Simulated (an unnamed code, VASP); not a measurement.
**Si2W: VASP beside the unnamed code**

Aim: how closely do two programs agree when they are given the same cell, functional and k mesh? The cell is taken from a series of runs on this material, whose earlier steps may have relaxed, scaled, displaced or heated it; both programs get it as it stands.

Program: the unnamed code. Level of theory: plane waves, with VASP 6.6.1 beside it; PBE. Results are calculated unless marked as measured.

## Step 1: Starting point

Symmetry: P6_222, No. 180, hexagonal system. The conventional cell has a = 4.617 Å, b = 4.617 Å, c = 6.653 Å, α = 90.00°, β = 90.00°, γ = 120.00°. Nearest to Si lie 5 Si at 2.57 to 2.69 Å and 5 W at 2.59 to 2.69 Å. W has 10 Si at 2.59 to 2.69 Å nearest. Farther neighbours are not listed.

Structure file:

```cif
data_structure
_symmetry_space_group_name_H-M 'P6_222'
_symmetry_Int_Tables_number 180
_cell_length_a 4.6169
_cell_length_b 4.6169
_cell_length_c 6.6532
_cell_angle_alpha 90.000
_cell_angle_beta 90.000
_cell_angle_gamma 120.000
_cell_volume 122.82
loop_
_atom_site_label
_atom_site_type_symbol
_atom_site_symmetry_multiplicity
_atom_site_Wyckoff_symbol
_atom_site_fract_x
_atom_site_fract_y
_atom_site_fract_z
_atom_site_occupancy
Si1 Si 6 j 0.83637 0.67275 0.50000 1
W1 W 3 d 0.00000 0.50000 0.16667 1
```

## Step 2: unnamed code: relaxation of cell and atoms, PBE

The unnamed code runs on its default PAW (the set named soft_2) files.

The relaxed volume is the usual yardstick between codes: in a stiff, nearly cubic crystal its relative difference is about their pressure difference at one cell divided by the bulk modulus.

File input.yaml:

```yaml
crystal:
  lattice:
    - [4.6168523821, 0.0, 0.0]
    - [-2.3084261911, 3.9983114484, 0.0]
    - [0.0, 0.0, 6.653222]
  atoms:
    - { symbol: Si, position: [0.836374, 0.672748, 0.5] }
    - { symbol: Si, position: [0.163626, 0.836374, 0.83333333] }
    - { symbol: Si, position: [0.672748, 0.836374, 0.16666667] }
    - { symbol: Si, position: [0.163626, 0.327252, 0.5] }
    - { symbol: Si, position: [0.836374, 0.163626, 0.83333333] }
    - { symbol: Si, position: [0.327252, 0.163626, 0.16666667] }
    - { symbol: W, position: [0.0, 0.5, 0.16666667] }
    - { symbol: W, position: [0.5, 0.5, 0.83333333] }
    - { symbol: W, position: [0.5, 0.0, 0.5] }
kpoints:
  mp_grid: { grid: [9, 9, 6] }
hamiltonian:
  xc: pbe
scf:
  occupations: { method: gaussian, width: 0.1 }
output:
  forces: true
  stress: true
  eigenvalues: true
relax:
  adjacent_minimum: "off"
  f_tol: 0.005
  max_steps: 60
  cell: { stress_tol: 0.03 }
```

Run with:

```sh
$ dft run input.yaml --threads 4 --pin off --max-ram 16384MiB --backend cpu --events-out ev --progress --plain --runs-dir out
```

Numbers of over 12 decimals in the logs are rounded to 6 here.

The log of the run:

```text
Engine: dft, aarch64-unknown-linux-gnu
Pseudopotentials: kind: paw
Pseudopotential: Si, paw, valence charge 4, recommended cutoff 420 eV (normal), Si.paw
Pseudopotential: W, paw, valence charge 14, recommended cutoff 420 eV (normal), W.paw
Functional definition: PBE
  parameter kappa = 0.804
  parameter beta = 0.066725
  exchange = pbe_x(kappa = kappa, mu = beta*pi^2/3)
  correlation = pbe_c(beta = beta)
Crystal: 9 atoms, lattice volume = 122.816 Å³
Basis set: ecut = 420 eV, 2405 PW (Γ), exchange–correlation on 64×64×90 points (8 copies of the dense FFT grid, shifted against one another)
Bands: 42, of which v1, the nominal top of the filled ones, is band 33 counted from 1 (32 counted from 0)
Symmetry: 12 space group operations
Space group: P6222 (ITA 180), of the structure as read, at distance tolerance 5.0e-5 Å
k-points: 48 of 486 (time reversal used)
Non-local potential: Si, projectors of the file, l = 0: 2, l = 1: 2, l = 2: 2
Non-local potential: W, projectors of the file, l = 0: 3, l = 1: 2, l = 2: 2, l = 3: 1
PAW form: soft (Blöchl's): semilocal exchange-correlation on the pseudo side does not see the compensation charge
PAW one-centre angular grid: Si, 110 points (default); XC on 64 Gauss nodes
PAW one-centre angular grid: W, 590 points (default); XC on 64 Gauss nodes
Initial density: superposition of atomic densities (neutral atoms: chi_scale 0, normalization atom), corrected by the library's trained network
Initial wavefunctions: pseudopotential atomic-orbital guess
Functional: x = pbe(κ = 0.804, μ = 0.219515), c = pbe(β = 0.066725)
SCF iter   1: F=—  HF=-34971.783251 eV  |F-HF|=—  |Δ(HF+E_count)|=         —  Δρ=7.60e-3  dr2=7.17e-2  ethr=1.77e-3  ⟨swp⟩=6.9  Hψ=9184  notcnv=0
preconditioner: auto → Resta (q_TF=auto, 2.460 Å⁻¹)  ε∞=9.5  [insulator: Δε(μ)=0.164 eV  Ē_g=7.469 eV  σ=0.100 eV  W_gap=0.75  n_scr=34 (ndim 8)  ℏωp=21.7 eV  f_vac=0.000  D(μ)=0.16/eV (n_scr^D=0)  ε∞_Penn≈9.5]
SCF iter   2: F=—  HF=-34971.773253 eV  |F-HF|=—  |Δ(HF+E_count)|=   1.00e-2  Δρ=3.73e-3  dr2=1.22e-2  ethr=1.09e-4  ⟨swp⟩=1.7  Hψ=2442  notcnv=0
SCF iter   3: F=—  HF=-34971.772185 eV  |F-HF|=—  |Δ(HF+E_count)|=   1.07e-3  Δρ=6.68e-4  dr2=2.75e-4  ethr=1.85e-5  ⟨swp⟩=2.0  Hψ=2481  notcnv=0
SCF iter   4: F=—  HF=-34971.772217 eV  |F-HF|=—  |Δ(HF+E_count)|=   3.22e-5  Δρ=7.16e-5  dr2=3.19e-6  ethr=4.16e-7  ⟨swp⟩=2.8  Hψ=3365  notcnv=0
SCF iter   5: F=—  HF=-34971.772228 eV  |F-HF|=—  |Δ(HF+E_count)|=   1.08e-5  Δρ=9.13e-6  dr2=5.85e-8  ethr=4.83e-9  ⟨swp⟩=2.2  Hψ=2984  notcnv=0
SCF iter   6: F=-34971.772228 eV  HF=-34971.772228 eV  |F-HF|=1.09e-10  |Δ(HF+E_count)|=   2.65e-9  Δρ=1.26e-6  dr2=1.01e-9  ethr=8.86e-11  ⟨swp⟩=8.5  Hψ=8768  notcnv=0
SCF 1 converged in 6 iterations: F = -34971.772228 eV  dr2 = 1.01e-9
  greatest PAW one-centre occupation: 0.999 electrons in one spin orbital (limit 2), on the W atom at site 8 (counted from 0), in its partial waves of l = 0
relax step   1: F+E_penalty+E_count = -34971.77222796 eV  Δ(F+E_penalty+E_count) = +0.000e0 eV  max|allowed force component| = 5.682e-3 eV/Å  Δτ_max = 0.0000 Å  P = -0.504 GPa  Ω = 122.816 Å³  (6 SCF iters, dr2 threshold 1.00e-7 eV, accepted)
[...]
relax step   3: F+E_penalty+E_count = -34971.77277283 eV  Δ(F+E_penalty+E_count) = -5.740e-5 eV  max|allowed force component| = 5.760e-4 eV/Å  Δτ_max = 0.0003 Å  P = +0.000 GPa  Ω = 122.538 Å³  energy of the carried Pulay correction = +8.212e-5 eV  (6 SCF iters, dr2 threshold 1.31e-7 eV, accepted)
[...]
relax step   4: F+E_penalty+E_count = -34971.77268869 eV  Δ(F+E_penalty+E_count) = +8.414e-5 eV  max|allowed force component| = 5.801e-4 eV/Å  Δτ_max = 0.0000 Å  P = -0.000 GPa  Ω = 122.538 Å³  stress off target by 1.85e-2 GPa  SCF on the basis re-selected at this cell (its energy is not comparable with the rows above)  (8 SCF iters)
basis re-selected at this cell: Δ(F+E_penalty+E_count) = +8.414e-5 eV, ΔP = -0.001 GPa vs the last step (what re-selecting the basis moved, of the pressure what is left beyond the Pulay correction that the steps carried, after the strain that the cell walked since its last selection, with what the two solves' SCF thresholds leave and, on support functions, any second-order correction that the steps lacked; it is no m [...]
SCF converged after 8 iterations
Free energy (F): -34971.772689 eV
Harris-Foulkes:  -34971.772689 eV  (|F-HF|=1.46e-11)
Internal energy: -34971.771657 eV  (E = F + TS)
E sigma→0 (E₀):  -34971.772173 eV
Entropy (-TS):   -0.001031 eV (-0.115 meV/atom)
Fermi energy:    17.157032 eV
--- Per-component energies (eV) ---
  E_band       = -247.968058
  E_kinetic    = 1623.166606
  E_local      = -2853.543218  (includes V_loc(G=0)·N_el)
  E_nonlocal   = 151.770759
  E_hartree    = 1118.699579
  E_xc         = -1144.912388
  E_vxc        = -1014.656448  (∫ρ·V_xc dr)
  E_paw        = -28765.126444  (= ΣΔE_a)
  E_vpaw       = -392.104764  (= ΣTr[D̂ρ^β])
  E_aug_tail   = -0.000150  (compensation charges beyond the density's cutoff)
  E_ewald      = -5101.826402
  E_smearing   = -0.001031  (= −TS)
  E_closure    = 0.000000  (closes the sum)
  Σ components = -34971.772689   (vs F -34971.772689, Δ=0.00e0)
--- Forces (eV/Å), atoms counted from 1 ---
  atom   1  Si    -0.00000000     0.00058010    -0.00000000
  atom   2  Si    -0.00050239     0.00029005     0.00000000
  atom   3  Si     0.00050239     0.00029005    -0.00000000
  atom   4  Si     0.00000000    -0.00058010    -0.00000000
  atom   5  Si     0.00050239    -0.00029005    -0.00000000
  atom   6  Si    -0.00050239    -0.00029005    -0.00000000
  atom   7  W      0.00000000    -0.00000000     0.00000000
  atom   8  W     -0.00000000    -0.00000000    -0.00000000
  atom   9  W     -0.00000000     0.00000000     0.00000000
  max |Σ_I F_I| component: 1.49e-16 eV/Å
--- Stress (GPa, compression-positive) ---
        0.008520      -0.000000       0.000000
       -0.000000       0.008520       0.000000
       -0.000000       0.000000      -0.018451
  P = ⅓ Tr σ = -0.0005 GPa (-0.005 kbar)
--- Band table (eV; the first three rows and the last of 48) ---
  k-point 0: bands = [... 29 lower, 13.7610, 14.1024, 14.5531, 16.2057, 19.3547, 19.3547, 19.4188, 19.4570, ... 5 higher]
  k-point 1: bands = [... 29 lower, 13.9283, 14.1154, 14.6015, 16.5030, 18.5649, 19.2742, 19.5944, 19.6732, ... 5 higher]
  k-point 2: bands = [... 29 lower, 14.4124, 14.5793, 15.2049, 16.8889, 18.4794, 19.0787, 19.4665, 19.5302, ... 5 higher]
  k-point 47: bands = [... 29 lower, 15.1954, 15.5678, 15.5678, 16.5140, 17.6816, 17.6816, 17.9369, 18.8319, ... 5 higher]
--- Relaxed structure (3 steps of the walk, 3 accepted, 1 SCFs on fresh bases) ---
  F+E_penalty+E_count = -34971.77268869 eV   max|allowed force component| = 5.801e-4 eV/Å   (the final SCF, on the basis selected at the relaxed cell)
  cell:  # Å, volume = 122.5379 Å³
    - [4.613989, 2.884964585909423e-11, 0]
    - [-2.306995, 3.995832, 0]
    - [0, 0, 6.646401]
  atoms:
    - { symbol: Si, position: [0.836342, 0.672684, 0.500000] }
    - { symbol: Si, position: [0.163658, 0.836342, 0.833333] }
    - { symbol: Si, position: [0.672684, 0.836342, 0.166667] }
    - { symbol: Si, position: [0.163658, 0.327316, 0.500000] }
    - { symbol: Si, position: [0.836342, 0.163658, 0.833333] }
    - { symbol: Si, position: [0.327316, 0.163658, 0.166667] }
    - { symbol: W, position: [5.551390908403996e-17, 0.5, 0.166667] }
    - { symbol: W, position: [0.5, 0.5, 0.833333] }
    - { symbol: W, position: [0.5, 0, 0.500000] }
```

Wall time 30 s (4 threads of Arm Neoverse V1, shared host); peak memory 0.55 GiB.

(Part 1 of 2 ends here.)

[Lines on the potential files, build, host, timing and source positions are cut from VASP's logs without a mark.]

[Logs are printed without paths, hosts, clocks, repeated set-up lines and the standing remarks that a program may print on its own settings, such as how far it seeks lower states.]

[Hosts, paths, dates, database ids (printed as entryN), source tags and the programs' standing remarks are cut or masked in the printed files.]

[VASP runs that did not converge can be left out without a line of their own.]
